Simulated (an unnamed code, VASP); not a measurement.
## Re (Rhenium) in two plane-wave programs

One calculation is typed for both programs; each brings its own data sets. How far apart do they land? Of the first pair: The structure shown is the end of the unnamed-code relaxation below.

Calculated with the unnamed code; plane waves, with VASP 6.6.1 beside it; LDA.

### Step 1. The starting structure

Symmetry: P6_3/mmc, No. 194, hexagonal system. The conventional cell has a = 2.792 Å, b = 2.792 Å, c = 4.500 Å, α = 90.00°, β = 90.00°, γ = 120.00°. Nearest to Re lie 12 Re at 2.77 to 2.79 Å.

### Step 2. The unnamed code: relaxation, LDA

The unnamed code runs on its PAW soft_1 files.

This run makes the geometry at which the two programs are then compared.

Contents of input.yaml:

```yaml
crystal:
  lattice:
    - [2.7917032124, 0.0, 0.0]
    - [-1.3958516062, 2.4176859017, 0.0]
    - [0.0, 0.0, 4.501247468]
  atoms:
    - { symbol: Re, position: [0.3333333333, 0.6666666667, 0.25] }
    - { symbol: Re, position: [0.6666666667, 0.3333333333, 0.75] }
kpoints:
  mp_grid: { grid: [18, 18, 12] }
hamiltonian:
  xc: lda
  pseudopotentials: { kind: paw, paw: { folder: soft_1 }, xc_functional: pbe }
scf:
  occupations: { method: methfessel_paxton, width: 0.2 }
output:
  forces: true
  stress: true
  eigenvalues: true
relax:
  adjacent_minimum: "off"
  f_tol: 0.001
  max_steps: 60
  cell: { stress_tol: 0.01, fix: [volume] }
```

On the command line:

```bash
$ dft run input.yaml --threads 4 --pin off --max-ram 10240MiB --backend cpu --events-out ev --progress --plain --runs-dir out
```

Numbers of over 12 decimals in the logs are rounded to 6 here.

The program printed:

```text
Engine: dft, aarch64-unknown-linux-gnu
Pseudopotentials: kind: paw
Pseudopotential: Re, paw, valence charge 15, recommended cutoff 420 eV (normal), soft_1/Re.paw
Functional definition: SPW92
  exchange = slater_x
  correlation = pw_c
Crystal: 2 atoms, lattice volume = 30.381 Å³
Basis set: ecut = 420 eV, 603 PW (Γ)
Bands: 19, of which v1, the nominal top of the filled ones, is band 15 counted from 1 (14 counted from 0)
Symmetry: 24 space group operations
Space group: P63/mmc (ITA 194), of the structure as read, at distance tolerance 3.1e-5 Å
k-points: 259 of 3888
Non-local potential: Re, projectors of the file, l = 0: 3, l = 1: 2, l = 2: 2, l = 3: 1
PAW form: soft (Blöchl's): semilocal exchange-correlation on the pseudo side does not see the compensation charge
PAW frozen core: Re, regenerated for the run's functional, and the local potential with it (the file was generated under x = pbe(κ = 0.804, μ = 0.219515), c = pbe(β = 0.066725))
PAW one-centre angular grid: Re, 590 points (default); XC on 64 Gauss nodes
Initial density: superposition of atomic densities (chi_scale 0.1, normalization cell)
Initial wavefunctions: pseudopotential atomic-orbital guess
Functional: x = slater, c = lda
SCF iter   1: F=—  HF=-21217.461246 eV  |F-HF|=—  |Δ(HF+E_count)|=         —  Δρ=5.95e-2  dr2=1.03e0  ethr=3.10e-3  ⟨swp⟩=4.4  Hψ=19365  notcnv=0
preconditioner: auto → none  [metal: Δε(μ)=0.004 eV  Ē_g=6.127 eV  σ=0.200 eV  W_gap=0.02  n_scr=8 (ndim 8)  ℏωp=25.2 eV  f_vac=0.000  D(μ)=1.69/eV (n_scr^D=22)  sad-step TF]
SCF iter   2: F=—  HF=-21217.174357 eV  |F-HF|=—  |Δ(HF+E_count)|=   2.87e-1  S|Δr|=    0.00e0  Δρ=3.43e-2  dr2=3.30e-1  ethr=3.10e-3  ⟨swp⟩=2.0  Hψ=7887  notcnv=0  defer=2
SCF iter   3: F=—  HF=-21217.042623 eV  |F-HF|=—  |Δ(HF+E_count)|=   1.32e-1  S|Δr|=    0.00e0  Δρ=1.60e-3  dr2=2.81e-4  ethr=1.10e-3  ⟨swp⟩=2.5  Hψ=8413  notcnv=0  defer=2
SCF iter   4: F=—  HF=-21217.042912 eV  |F-HF|=—  |Δ(HF+E_count)|=   2.89e-4  S|Δr|=    0.00e0  Δρ=1.56e-4  dr2=8.33e-6  ethr=9.35e-7  ⟨swp⟩=2.1  Hψ=8211  notcnv=0  defer=2
SCF iter   5: F=—  HF=-21217.042910 eV  |F-HF|=—  |Δ(HF+E_count)|=   2.28e-6  S|Δr|=    0.00e0  Δρ=2.70e-5  dr2=1.46e-7  ethr=2.78e-8  ⟨swp⟩=2.0  Hψ=6714  notcnv=0  defer=1
SCF iter   6: F=-21217.042910 eV  HF=-21217.042910 eV  |F-HF|=5.58e-9  |Δ(HF+E_count)|=   2.31e-9  S|Δr|=    0.00e0  Δρ=7.08e-6  dr2=1.13e-8  ethr=3.33e-10  ⟨swp⟩=4.5  Hψ=17402  notcnv=0
SCF 1 converged in 6 iterations: F = -21217.042910 eV  dr2 = 1.13e-8
  greatest PAW one-centre occupation: 0.999 electrons in one spin orbital (limit 2), on the Re atom at site 1 (counted from 0), in its partial waves of l = 0
relax step   1: F+E_penalty+E_count = -21217.04290967 eV  Δ(F+E_penalty+E_count) = +0.000e0 eV  max|allowed force component| = 1.295e-16 eV/Å  Δτ_max = 0.0000 Å  P = -20.751 GPa  Ω = 30.381 Å³  fix = [volume]  reactions: volume -20.751 GPa  (6 SCF iters, dr2 threshold 1.00e-7 eV, accepted)
[...]
relax step   2: F+E_penalty+E_count = -21217.04290898 eV  Δ(F+E_penalty+E_count) = +6.897e-7 eV  max|allowed force component| = 1.619e-17 eV/Å  Δτ_max = 0.0000 Å  P = -20.749 GPa  Ω = 30.381 Å³  energy of the carried Pulay correction = -2.104e-8 eV  fix = [volume]  (3 SCF iters, dr2 threshold 1.11e-8 eV, rejected (line search))
[...]
relax step   3: F+E_penalty+E_count = -21217.04291126 eV  Δ(F+E_penalty+E_count) = -1.587e-6 eV  max|allowed force component| = 3.238e-17 eV/Å  Δτ_max = 0.0000 Å  P = -20.750 GPa  Ω = 30.381 Å³  energy of the carried Pulay correction = -9.698e-9 eV  fix = [volume]  reactions: volume -20.750 GPa  (5 SCF iters, accepted)
[...]
relax step   4: F+E_penalty+E_count = -21217.04291068 eV  Δ(F+E_penalty+E_count) = +5.853e-7 eV  max|allowed force component| = 3.585e-17 eV/Å  Δτ_max = 0.0000 Å  P = -20.750 GPa  Ω = 30.381 Å³  fix = [volume]  reactions: volume -20.750 GPa  stress off target by 5.47e-4 GPa on what of the cell is left free  SCF on the basis re-selected at this cell (its energy is not comparable with the rows above)  (4 SCF iters)
basis re-selected at this cell: Δ(F+E_penalty+E_count) = +5.853e-7 eV, ΔP = +0.000 GPa vs the last step (what re-selecting the basis moved, of the pressure what is left beyond the Pulay correction that the steps carried, after the strain that the cell walked since its last selection, with what the two solves' SCF thresholds leave and, on support functions, any second-order correction that the steps lacked; it is no m [...]
SCF converged after 4 iterations
Stability not checked: this state was not tested for a lower state beside it, because cold or Methfessel-Paxton smearing, or corrected tetrahedra, fill the levels in a way that the test cannot read (fill_not_monotonic; see scf.lower_state_search)
Free energy (F): -21217.042911 eV
Harris-Foulkes:  -21217.042911 eV  (|F-HF|=3.64e-12)
Internal energy: -21217.043368 eV  (E = F + TS)
E sigma→0 (E₀):  -21217.043025 eV
Entropy (-TS):   0.000457 eV (0.229 meV/atom)
Fermi energy:    22.783029 eV
--- Per-component energies (eV) ---
  E_band       = -177.086170
  E_kinetic    = 1043.524960
  E_local      = -1610.111802  (includes V_loc(G=0)·N_el)
  E_nonlocal   = 171.561927
  E_hartree    = 555.365734
  E_xc         = -707.198032
  E_vxc        = -579.712301  (∫ρ·V_xc dr)
  E_paw        = -16892.609106  (= ΣΔE_a)
  E_vpaw       = -313.080543  (= ΣTr[D̂ρ^β])
  E_aug_tail   = 0.000093  (compensation charges beyond the density's cutoff)
  E_ewald      = -3778.215482
  E_core_change = 0.638340  (= ΣΔE_core)
  E_smearing   = 0.000457  (= −TS)
  E_closure    = -0.000000  (closes the sum)
  Σ components = -21217.042911   (vs F -21217.042911, Δ=0.00e0)
--- Forces (eV/Å), atoms counted from 1 ---
  atom   1  Re     0.00000000    -0.00000000     0.00000000
  atom   2  Re    -0.00000000     0.00000000    -0.00000000
  max |Σ_I F_I| component: 9.25e-18 eV/Å
--- Stress (GPa, compression-positive) ---
      -20.750438       0.000000       0.000000
        0.000000     -20.750438      -0.000000
        0.000000      -0.000000     -20.749618
  P = ⅓ Tr σ = -20.7502 GPa (-207.502 kbar)
--- Band table (eV; the first three rows and the last of 259) ---
  k-point 0: bands = [... 11 lower, 21.2832, 21.3047, 22.0826, 22.0826, 22.9516, 22.9516, 23.4616, 26.0106]
  k-point 1: bands = [... 11 lower, 21.2395, 21.2564, 22.0311, 22.0311, 23.0689, 23.0689, 23.2150, 26.0205]
  k-point 2: bands = [... 11 lower, 21.1468, 21.1468, 21.8913, 21.8913, 22.5968, 23.3775, 23.3775, 26.0294]
  k-point 258: bands = [... 11 lower, 19.2489, 20.7393, 20.7393, 22.8671, 22.8671, 25.9941, 25.9941, 32.0210]
--- Relaxed structure (3 steps of the walk, 2 accepted, 1 SCFs on fresh bases) ---
  F+E_penalty+E_count = -21217.04291068 eV   max|allowed force component| = 3.585e-17 eV/Å   (the final SCF, on the basis selected at the relaxed cell)
  cell:  # Å, volume = 30.3810 Å³
    - [2.791945, 0.0, 0]
    - [-1.395972, 2.417895, 0]
    - [0, 0, 4.500469]
  atoms:
    - { symbol: Re, position: [0.333333, 0.666667, 0.25] }
    - { symbol: Re, position: [0.666667, 0.333333, 0.75] }
```

Elapsed: 8 s, on 4 threads of Arm Neoverse V1, shared host; peak memory 0.42 GiB.

The column dr2 measures how far the density is from self-consistency, as an energy; F and HF (Harris–Foulkes) agree once it is small.

### Step 3. VASP: single point, LDA

The same cell, functional (in two slightly different forms), mesh and smearing now go to VASP, with its own data sets.

Lines of VASP's logs that name or quote its potential files are left out.

Contents of INCAR:

```
SYSTEM = Re
PREC = Accurate
ENCUT = 600
EDIFF = 1E-06
NELM = 120
ISMEAR = 1
SIGMA = 0.2
LREAL = .FALSE.
ALGO = Normal
GGA = PW92
NBANDS = 13
LASPH = .TRUE.
LORBIT = 11
LWAVE = .FALSE.
LCHARG = .FALSE.
ISIF = 2
GGA_COMPAT = .FALSE.
KPAR = 2
```

Contents of POSCAR:

```
Re
1.0
    2.7919446780      0.0000000000      0.0000000000
   -1.3959723390      2.4178950171      0.0000000000
    0.0000000000      0.0000000000      4.5004689070
Re
2
Direct
    0.3333333334      0.6666666668      0.2500000000
    0.6666666668      0.3333333334      0.7500000000
```

Contents of KPOINTS:

```
Automatic mesh
0
Gamma
18 18 12
0 0 0
```

The projector-augmented-wave data sets are Re (LDA family, release 64).

On the command line:

```bash
$ mpirun -np 2 vasp_std
```

The program printed:

```text
[banner, memory and clock lines left out]
running    2 mpi-ranks, on    1 nodes
 distrk:  each k-point on    1 cores,    2 groups
 distr:  one band on    1 cores,    1 groups

 POSCAR found type information on POSCAR Re
 POSCAR found :  1 types and       2 ions
|                                                                             |
|               ----> ADVICE to this user running VASP <----                  |
|                                                                             |
|     You enforced a specific xc type in the INCAR file but a different       |
|     [... a line on the potential file left out ...]
|     I HOPE YOU KNOW WHAT YOU ARE DOING!                                     |
|                                                                             |

 LDA part: xc-table for (Slater(with rela. corr.)+PW92), standard interpolation
 POSCAR, INCAR and KPOINTS ok, starting setup
 FFT: planning ... GRIDC
 FFT: planning ... GRID_SOFT
 FFT: planning ... GRID
 WAVECAR not read
 entering main loop
       N       E                     dE             d eps       ncg     rms          rms(c)
DAV:   1     0.121672010489E+03    0.12167E+03   -0.62950E+03  7223   0.121E+03
DAV:   2    -0.198662981942E+02   -0.14154E+03   -0.12579E+03 10668   0.458E+02
DAV:   3    -0.287385443728E+02   -0.88722E+01   -0.77027E+01 11425   0.146E+02
DAV:   4    -0.289533989576E+02   -0.21485E+00   -0.20879E+00 11128   0.133E+01
DAV:   5    -0.289547242127E+02   -0.13253E-02   -0.13240E-02 11111   0.190E+00    0.401E+01
DAV:   6    -0.277645786827E+02    0.11901E+01   -0.11490E+00 11441   0.179E+01    0.159E+01
DAV:   7    -0.274241226924E+02    0.34046E+00   -0.64990E-01 11516   0.131E+01    0.396E-01
DAV:   8    -0.274135646715E+02    0.10558E-01   -0.58805E-03 10900   0.828E-01    0.186E-01
DAV:   9    -0.274124049497E+02    0.11597E-02   -0.45326E-04 10794   0.185E-01    0.373E-02
DAV:  10    -0.274124105797E+02   -0.56299E-05   -0.33852E-05 10450   0.555E-02    0.178E-02
DAV:  11    -0.274124104159E+02    0.16380E-06   -0.52633E-07  6335   0.102E-02
   1 F= -.27412410E+02 E0= -.27412537E+02  d E =0.380520E-03
```

From OUTCAR (step 3):

```text
ion  position               nearest neighbor table
   1  0.333  0.667  0.250-   2 2.77   2 2.77   2 2.77   2 2.77   2 2.77   2 2.77
   2  0.667  0.333  0.750-   1 2.77   1 2.77   1 2.77   1 2.77   1 2.77   1 2.77

  LATTYP: Found a hexagonal cell.
 ALAT       =     2.7919446780
 C/A-ratio  =     1.6119477375

 Subroutine GETGRP returns: Found 24 space group operations
 (whereof 12 operations were pure point group operations)

The static configuration has the point symmetry D_3d.
 The point group associated with its full space group is D_6h.

 Found    259 irreducible k-points:

   k-points           NKPTS =    259   k-points in BZ     NKDIM =    259   number of bands    NBANDS=     13

   dimension x,y,z NGX =    24 NGY =   24 NGZ =   36
   dimension x,y,z NGXF=    48 NGYF=   48 NGZF=   72

   ENCUT  =  600.0 eV  44.10 Ry    6.64 a.u.   5.58  5.58  8.99*2*pi/ulx,y,z

   NELECT =      14.0000    total number of electrons

 k-points in reciprocal lattice and weights: Automatic mesh
   0.00000000  0.00000000  0.00000000       0.000
   0.05555556  0.00000000  0.00000000       0.002
   0.11111111  0.00000000  0.00000000       0.002
   0.16666667  0.00000000  0.00000000       0.002
   0.22222222  0.00000000  0.00000000       0.002
   0.27777778  0.00000000  0.00000000       0.002
   0.33333333  0.00000000  0.00000000       0.002
   0.38888889  0.00000000  0.00000000       0.002
   0.44444444  0.00000000  0.00000000       0.002
[...]
0.33333333  0.27777778  0.50000000       0.003
   0.33333333  0.33333333  0.50000000       0.001

 average (electrostatic) potential at core
       1 -39.8953       2 -39.8953

 E-fermi :   7.4352

 k-point     1 :       0.0000    0.0000    0.0000
  band No.  band energies     occupation
    ...
      3       5.9240      2.00000
      4       5.9240      2.00000
      5       5.9431      2.00000
      6       6.7218      2.00001
      7       6.7218      2.00001
      8       7.5901      0.03372
      9       7.5901      0.03372
     10       8.1506     -0.00001
     11      10.6466     -0.00000
     12      10.6466     -0.00000
    ...

 k-point     2 :       0.0556    0.0000    0.0000
  band No.  band energies     occupation
    ...
      5       6.2469      2.00000
      6       6.6358      2.00000
      7       6.8266      2.00015
      8       7.3748      1.48645
      9       7.4964      0.50844
     10       7.7885     -0.03151
     11      10.7099     -0.00000
     12      11.2352     -0.00000
     13      17.0630      0.00000

 k-point     3 :       0.1111    0.0000    0.0000
  band No.  band energies     occupation
    ...
      5       6.3642      2.00000
      6       6.5296      2.00000
      7       6.6377      2.00000
      8       7.1362      2.05574
      9       7.2496      2.03195
     10       7.5051      0.44670
     11      10.8682     -0.00000
     12      12.4087      0.00000
     13      17.0144      0.00000

  Total       -3.8111489     -3.8111489     -3.8461790      0.0000000      0.0000000      0.0000000
  in kB     -200.9853867   -200.9853867   -202.8327419      0.0000000      0.0000000      0.0000000
  external PRESSURE =    -201.6011717 kB  Pullay stress =       0.0000000 kB

  energy-cutoff  :      600.00
  volume of cell :       30.38
      direct lattice vectors                 reciprocal lattice vectors
     2.791944678  0.000000000  0.000000000     0.358173286  0.206791443  0.000000000
    -1.395972339  2.417895017  0.000000000     0.000000000  0.413582886  0.000000000
     0.000000000  0.000000000  4.500468907     0.000000000  0.000000000  0.222199069

 POSITION                                       TOTAL-FORCE (eV/Angst)
 -----------------------------------------------------------------------------------
      0.00000      1.61193      1.12512         0.000000     -0.000000      0.000000
      1.39597      0.80597      3.37535        -0.000000      0.000000      0.000000
 -----------------------------------------------------------------------------------
    total drift:                               -0.000000     -0.000000      0.000000

  FREE ENERGIE OF THE ION-ELECTRON SYSTEM (eV)
  ---------------------------------------------------
  free  energy   TOTEN  =       -27.4124104159 eV

  energy  without entropy=      -27.4127909359  energy(sigma->0) =      -27.41253726

 total charge
# of ion       s       p       d       tot
------------------------------------------
    1        0.607   0.631   4.830   6.068
    2        0.607   0.631   4.830   6.068
--------------------------------------------------
tot          1.214   1.262   9.660  12.136

[... 3 further parts left out ...]
```

The data set Re keeps the semicore shell frozen, which is cheaper and a little less accurate.

### Step 4. Side by side

Known differences besides the potentials themselves: the data sets hold 30 valence electrons in the unnamed code (on its PAW soft_1 files) and 14 in VASP; the cutoff is 420 eV in the unnamed code and 600 eV in VASP; VASP's log shows a relativistic correction to its local exchange, the unnamed code's none; the unnamed code's pressure holds a Pulay correction, VASP's none. Total energies have different zeros and are not compared.

The two programs side by side:

```
      quantity  unnamed   VASP  difference
pressure (GPa)  -20.75  -20.16       -0.59
```

[end of part 1 of 2]

[Lines on the potential files, build, host, timing and source positions are cut from VASP's logs without a mark.]

[Logs are printed without paths, hosts, clocks, repeated set-up lines and the standing remarks that a program may print on its own settings, such as how far it seeks lower states.]

[Hosts, paths, dates, database ids (printed as entryN), source tags and the programs' standing remarks are cut or masked in the printed files.]

[VASP runs that did not converge can be left out without a line of their own.]
